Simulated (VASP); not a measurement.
# KRb3 (P1) in VASP: single point with PBEsol

Aim: the single point of KRb3 with PBEsol.

All numbers are computed with VASP 6.6.1; they aren't measurements. Logs are shortened: lines on timing, memory, paths and dates and some standing lists are left out, and cuts for length are marked.

## (1) The cell of the first run

The typed cell holds 4 atoms: a = 7.074 Å, b = 7.212 Å, c = 7.251 Å, α = 89.98°, β = 90.05°, γ = 89.27°.

## (2) Single point, PBEsol

The input, INCAR:

```
  PREC = Accurate
  ENCUT = 500
  EDIFF = 1E-6
  ISMEAR = 0
  SIGMA = 0.1
  LREAL = False
  LASPH = True
  NELM = 120
  ALGO = Normal
  ISIF = 2
  LWAVE = False
  LCHARG = False
  GGA = PS
  NBANDS = 26
  GGA_COMPAT = False
```

The input, KPOINTS:

```
regular mesh
0
Gamma
  2 2 2
```

The input, POSCAR:

```
KRb3
1.0
    7.0742727268      0.0456706196     -0.0029163605
    0.0456706196      7.2117179437      0.0015061123
   -0.0029163605      0.0015061123      7.2507540034
K Rb
1 3
Direct
   -0.0302035465      0.0056262844     -0.0045057392
   -0.0022551536      0.5008893678      0.5211999553
    0.4959383744      0.0068037784      0.5092604638
    0.5042794674      0.4831268815      0.0026159509
```

Potentials or basis: VASP PAW PBE potentials, release 64 (K_sv, Rb_sv).

Run with:

```bash
> cat potpaw_PBE.64/K_sv/POTCAR potpaw_PBE.64/Rb_sv/POTCAR > POTCAR
> mpirun -np 1 vasp_std > vasp.out
```

OUTCAR:

```text
PREC = Accurate
   ENCUT = 500
   EDIFF = 1E-6
   ISMEAR = 0
   LREAL = False
   LASPH = True
   NELM = 120
   ISIF = 2
   GGA = PS

 ion  position               nearest neighbor table
   1  0.970  0.006  0.995-   4 4.73
   2  0.998  0.501  0.521-   4 4.94   3 4.98   4 5.00   3 5.06   3 5.06   3 5.11   4 5.13   4 5.20

   3  0.496  0.007  0.509-   4 4.96   2 4.98   4 5.03   2 5.06   2 5.06   2 5.11   4 5.20   4 5.27

   4  0.504  0.483  0.003-   1 4.73   2 4.94   3 4.96   2 5.00   3 5.03   2 5.13   2 5.20   3 5.20
                             3 5.27

  LATTYP: Found a triclinic cell.
 ALAT       =     7.0744207483
 B/A-ratio  =     1.4371174533
 C/A-ratio  =     1.0249255740
 COS(alpha) =     0.0002721123
 COS(beta)  =     0.0008131055
 COS(gamma) =     0.7049086660

  Lattice vectors:

 A1 = (  -7.0742727268,  -0.0456706196,   0.0029163605)
 A2 = (  -7.1199433464,  -7.2573885633,   0.0014102482)
 A3 = (  -0.0029163605,   0.0015061123,   7.2507540034)

Analysis of symmetry for initial positions (statically):
=====================================================================
 Subroutine PRICEL returns:
 Original cell was already a primitive cell.

 Routine SETGRP: Setting up the symmetry group for a
 triclinic supercell.

 Subroutine GETGRP returns: Found  1 space group operations
 (whereof  1 operations were pure point group operations)
 out of a pool of  2 trial point group operations.

The static configuration has the point symmetry C_1 .

Analysis of symmetry for dynamics (positions and initial velocities):
=====================================================================
 Subroutine PRICEL returns:
 Original cell was already a primitive cell.

 Routine SETGRP: Setting up the symmetry group for a
 triclinic supercell.

 Subroutine GETGRP returns: Found  1 space group operations
 (whereof  1 operations were pure point group operations)
 out of a pool of  2 trial point group operations.

The dynamic configuration has the point symmetry C_1 .

 Subroutine INISYM returns: Found  1 space group operations
 (whereof  1 operations are pure point group operations),
 and found     1 'primitive' translations

----------------------------------------------------------------------------------------

                                     Primitive cell

  volume of cell :     369.9013

  direct lattice vectors                    reciprocal lattice vectors
     7.074272727  0.045670620 -0.002916360     0.141363090 -0.000895241  0.000057044
     0.045670620  7.211717944  0.001506112    -0.000895241  0.138668891 -0.000029164
    -0.002916360  0.001506112  7.250754003     0.000057044 -0.000029164  0.137916720

  length of vectors
     7.074420748  7.211862712  7.250754746     0.141365936  0.138671784  0.137916735

  position of ions in fractional coordinates (direct lattice)
     0.969796454  0.005626284  0.995494261
     0.997744846  0.500889368  0.521199955
     0.495938374  0.006803778  0.509260464
     0.504279467  0.483126881  0.002615951

  ion indices of the primitive-cell ions
   primitive index   ion index
                 1           1
                 2           2
                 3           3
                 4           4

----------------------------------------------------------------------------------------

 KPOINTS: regular mesh

Automatic generation of k-mesh.
 Grid dimensions read from file:
 generate k-points for:    2    2    2

 Generating k-lattice:

  Cartesian coordinates                     Fractional coordinates (reciprocal lattice)
     0.070681545 -0.000447621  0.000028522     0.500000000 -0.000000000  0.000000000
    -0.000447621  0.069334446 -0.000014582     0.000000000  0.500000000  0.000000000
     0.000028522 -0.000014582  0.068958360    -0.000000000  0.000000000  0.500000000

  Length of vectors
     0.070682968  0.069335892  0.068958367

  Shift w.r.t. Gamma in fractional coordinates (k-lattice)
     0.000000000  0.000000000  0.000000000

 Subroutine IBZKPT returns following result:
 ===========================================

 Found      8 irreducible k-points:

 Following reciprocal coordinates:
            Coordinates               Weight
  0.000000  0.000000  0.000000      1.000000
  0.500000 -0.000000  0.000000      1.000000
  0.000000  0.500000  0.000000      1.000000
  0.500000  0.500000  0.000000      1.000000
  0.000000 -0.000000  0.500000      1.000000
  0.500000 -0.000000  0.500000      1.000000
  0.000000  0.500000  0.500000      1.000000
  0.500000  0.500000  0.500000      1.000000
   k-points           NKPTS =      8   k-points in BZ     NKDIM =      8   number of bands    NBANDS=     26
   number of dos      NEDOS =    301   number of ions     NIONS =      4
   total plane-waves  NPLWV = 157464
   dimension x,y,z NGX =    54 NGY =   54 NGZ =   54
   dimension x,y,z NGXF=   108 NGYF=  108 NGZF=  108
   ions per type =               1   3
   NGX,Y,Z   is equivalent  to a cutoff of  12.69, 12.45, 12.38 a.u.
   NGXF,Y,Z  is equivalent  to a cutoff of  25.38, 24.90, 24.76 a.u.
 SYSTEM =  unknown system
   PREC   = accura    normal or accurate (medium, high low for compatibility)
   ISTART =      0    job   : 0-new  1-cont  2-samecut
   ICHARG =      2    charge: 1-file 2-atom 10-const
   ISPIN  =      1    spin polarized calculation?
   LNONCOLLINEAR =      F non collinear calculations
   LSORBIT =      F    spin-orbit coupling
   LASPH  =      T    aspherical Exc in radial PAW
   ENCUT  =  500.0 eV  36.75 Ry    6.06 a.u.  12.90 13.15 13.22*2*pi/ulx,y,z
   NELM   =    120;   NELMIN=  2; NELMDL= -5     # of ELM steps
   EDIFF  = 0.1E-05   stopping-criterion for ELM
   LREAL  =      F    real-space projection
   EDIFFG = 0.1E-04   stopping-criterion for IOM
   NSW    =      0    number of steps for IOM
   IBRION =     -1    ionic relax: 0-MD 1-quasi-New 2-CG
   NFREE  =      0    steps in history (QN), initial steepest desc. (CG)
   ISIF   =      2    stress and relaxation
   ISYM   =      2    0-nonsym 1-usesym 2-fastsym
   POTIM  = 0.5000    time-step for ionic-motion
   TEBEG  =    0.0;   TEEND  =   0.0 temperature during run
   PSTRESS=    0.0 pullay stress
   NELECT =      36.0000    total number of electrons
   NUPDOWN=      -1.0000    fix difference up-down
   EMIN   =  10.00;   EMAX   =-10.00  energy-range for DOS
   EFERMI =   0.00;   METHOD = LEGACY
   ISMEAR =     0;   SIGMA  =   0.10  broadening in eV -4-tet -1-fermi 0-gaus
   EFERMI_NEDOS =   21; number of points for ismear=-14 and -15
   IALGO  =     38    algorithm
   IMIX   =      4    mixing-type and parameters
     AMIX     =   0.40;   BMIX     =  1.00
     AMIX_MAG =   1.60;   BMIX_MAG =  1.00
  volume/ion in A,a.u.               =      92.48       624.05
  Fermi-wavevector in a.u.,A,eV,Ry     =   0.753032  1.423025  7.715291  0.567058
  Thomas-Fermi vector in A             =   1.850379
   LORBIT       =      0    0 simple, 1 ext, 2 COOP (PROOUT), +10 PAW based schemes
   GGA     = PS    functional components
   LHFCALC =     F    Hartree Fock is set to
   AEXX    =    0.0000 exact exchange contribution
   IVDW    =     0    specifies the selected vdW correction
   LEPSILON=     F    determine dielectric tensor
   LRPA    =     F    only Hartree local field effects (RPA)
 non-spin polarized calculation
 Gauss-broadening in eV      SIGMA  =   0.10
  energy-cutoff  :      500.00
  volume of cell :      369.90
 maximum number of plane-waves:      9403
 NGX is ok and might be reduce to    54
   NGX = 25   NGY = 27   NGZ = 27

 number of electron      36.0000000 magnetization

 Free energy of the ion-electron system (eV)
  ---------------------------------------------------
  ext. energy  EPLUGINS =         0.00000000
  ---------------------------------------------------
  free energy    TOTEN  =        -4.09012210 eV

  energy without entropy =       -4.03328749  energy(sigma->0) =       -4.06170480

 E-fermi :  -0.4533     XC(G=0):  -5.3979

 val. band max:       -0.4573486587   @ k =   0.5000  -0.0000   0.5000
 cond. band min:      -0.4389693178   @ k =   0.5000   0.5000   0.0000
 fundamental gap:      0.0183793409
 Fermi energy:        -0.4532857244

 k-point     1 :       0.0000    0.0000    0.0000
  band No.  band energies     occupation
      1     -32.3416      2.00000
      2     -29.0829      2.00000
      3     -29.0778      2.00000
      4     -29.0751      2.00000
      5     -15.8802      2.00000
      6     -15.8771      2.00000
[... 18 lines left out ...]
     25       1.7523      0.00000
     26       1.7650      0.00000

 k-point     2 :       0.5000   -0.0000    0.0000
  band No.  band energies     occupation
      1     -32.3416      2.00000
      2     -29.0825      2.00000
      3     -29.0775      2.00000
      4     -29.0758      2.00000
      5     -15.8803      2.00000
      6     -15.8771      2.00000
[... 18 lines left out ...]
     25       2.1585      0.00000
     26       2.2518      0.00000

 k-point     3 :       0.0000    0.5000    0.0000
  band No.  band energies     occupation
      1     -32.3416      2.00000
      2     -29.0825      2.00000
      3     -29.0777      2.00000
      4     -29.0756      2.00000
      5     -15.8802      2.00000
      6     -15.8771      2.00000
[... 18 lines left out ...]
     25       2.1629      0.00000
     26       2.2539      0.00000

 k-point     4 :       0.5000    0.5000    0.0000
  band No.  band energies     occupation
      1     -32.3416      2.00000
      2     -29.0823      2.00000
      3     -29.0777      2.00000
      4     -29.0758      2.00000
      5     -15.8804      2.00000
      6     -15.8772      2.00000
[... 18 lines left out ...]
     25       1.9474      0.00000
     26       2.0026      0.00000

 k-point     5 :       0.0000   -0.0000    0.5000
  band No.  band energies     occupation
      1     -32.3416      2.00000
      2     -29.0823      2.00000
      3     -29.0784      2.00000
      4     -29.0752      2.00000
      5     -15.8802      2.00000
      6     -15.8771      2.00000
[... 18 lines left out ...]
     25       2.1780      0.00000
     26       2.2569      0.00000

 k-point     6 :       0.5000   -0.0000    0.5000
  band No.  band energies     occupation
      1     -32.3416      2.00000
      2     -29.0823      2.00000
      3     -29.0777      2.00000
      4     -29.0758      2.00000
      5     -15.8803      2.00000
      6     -15.8771      2.00000
[... 18 lines left out ...]
     25       1.9641      0.00000
     26       1.9904      0.00000

 k-point     7 :       0.0000    0.5000    0.5000
  band No.  band energies     occupation
      1     -32.3416      2.00000
      2     -29.0823      2.00000
      3     -29.0778      2.00000
      4     -29.0758      2.00000
      5     -15.8802      2.00000
      6     -15.8772      2.00000
[... 18 lines left out ...]
     25       1.9963      0.00000
     26       2.0185      0.00000

 k-point     8 :       0.5000    0.5000    0.5000
  band No.  band energies     occupation
      1     -32.3416      2.00000
      2     -29.0823      2.00000
      3     -29.0777      2.00000
      4     -29.0758      2.00000
      5     -15.8805      2.00000
      6     -15.8773      2.00000
[... 18 lines left out ...]
     25       3.1402      0.00000
     26       3.1716      0.00000

------------------------ aborting loop because EDIFF is reached ----------------------------------------

  FORCE on cell =-STRESS in cart. coord.  units (eV):
  Direction    XX          YY          ZZ          XY          YZ          ZX
  --------------------------------------------------------------------------------------
  -------------------------------------------------------------------------------------
  Total       -0.5194617     -0.4711697     -0.4723330      0.0183663     -0.0004852     -0.0110220
  in kB       -2.2499778     -2.0408078     -2.0458463      0.0795511     -0.0021016     -0.0477405
  external PRESSURE =      -2.1122106 kB  Pullay stress =       0.0000000 kB

 VOLUME and BASIS-vectors are now :
 -----------------------------------------------------------------------------
  energy-cutoff  :      500.00
  volume of cell :      369.90
      direct lattice vectors                 reciprocal lattice vectors
     7.074272727  0.045670620 -0.002916360     0.141363090 -0.000895241  0.000057044
     0.045670620  7.211717944  0.001506112    -0.000895241  0.138668891 -0.000029164
    -0.002916360  0.001506112  7.250754003     0.000057044 -0.000029164  0.137916720

 POSITION                                       TOTAL-FORCE (eV/Angst)
 -----------------------------------------------------------------------------------
      6.85796      0.08637      7.21526         0.041143     -0.018279      0.020820
      7.07968      3.65863      3.77694        -0.009185      0.003338     -0.027087
      3.50723      0.07248      3.69109        -0.008428     -0.020221     -0.010991
      3.58947      3.50721      0.01822        -0.023530      0.035162      0.017258
 -----------------------------------------------------------------------------------
    total drift:                                0.000322     -0.000611      0.000469

  FREE ENERGIE OF THE ION-ELECTRON SYSTEM (eV)
  ---------------------------------------------------
  free  energy   TOTEN  =        -4.0901221009 eV

  energy  without entropy=       -4.0332874913  energy(sigma->0) =       -4.06170480
```

Run time: 72 s. Hardware: 1 thread of Intel Xeon 8481C, shared host; peak memory 0.39 GiB.

What came out:

```
Free energy            : -4.0901 eV
Pressure               : -0.2 GPa
Largest force          : 0.050 eV/Å
Band gap on the k mesh : zero (bands 18 and 19 overlap by 0.89 eV)
```

Forces on the atoms (eV/Å):
```
K    0.041 -0.018  0.021
Rb  -0.009  0.003 -0.027
Rb  -0.008 -0.020 -0.011
Rb  -0.024  0.035  0.017
```

Levels at points of the mesh, in eV from the Fermi level:
```csv
k point,band 14,band 15,band 16,band 17,band 18,band 19,band 20,band 21,band 22,band 23
"(0.00, 0.00, 0.00)",-12.69,-12.69,-12.69,-1.69,0.83,0.99,1.05,1.49,1.53,1.64
"(0.50, 0.00, 0.00)",-12.70,-12.70,-12.70,-0.84,-0.78,1.38,1.58,1.66,1.68,1.84
"(0.00, 0.50, 0.00)",-12.70,-12.70,-12.69,-0.87,-0.81,1.38,1.58,1.64,1.76,1.82
"(0.50, 0.50, 0.00)",-12.70,-12.70,-12.68,-0.10,-0.07,-0.02,0.01,1.92,2.07,2.19
"(0.00, 0.00, 0.50)",-12.70,-12.69,-12.69,-0.88,-0.82,1.38,1.57,1.67,1.76,1.84
"(0.50, 0.00, 0.50)",-12.71,-12.70,-12.68,-0.11,-0.07,-0.02,0.00,1.95,2.07,2.21
"(0.00, 0.50, 0.50)",-12.71,-12.70,-12.69,-0.13,-0.09,-0.07,-0.03,2.01,2.16,2.29
"(0.50, 0.50, 0.50)",-12.69,-12.68,-12.68,0.32,0.43,0.45,0.47,0.81,0.83,0.85
```

Caveat: the k points lie up to 0.44 Å⁻¹ apart, too coarse for converged energies and pressures of a metal; the PAW data sets were made with another functional, which shifts forces and pressure a little.
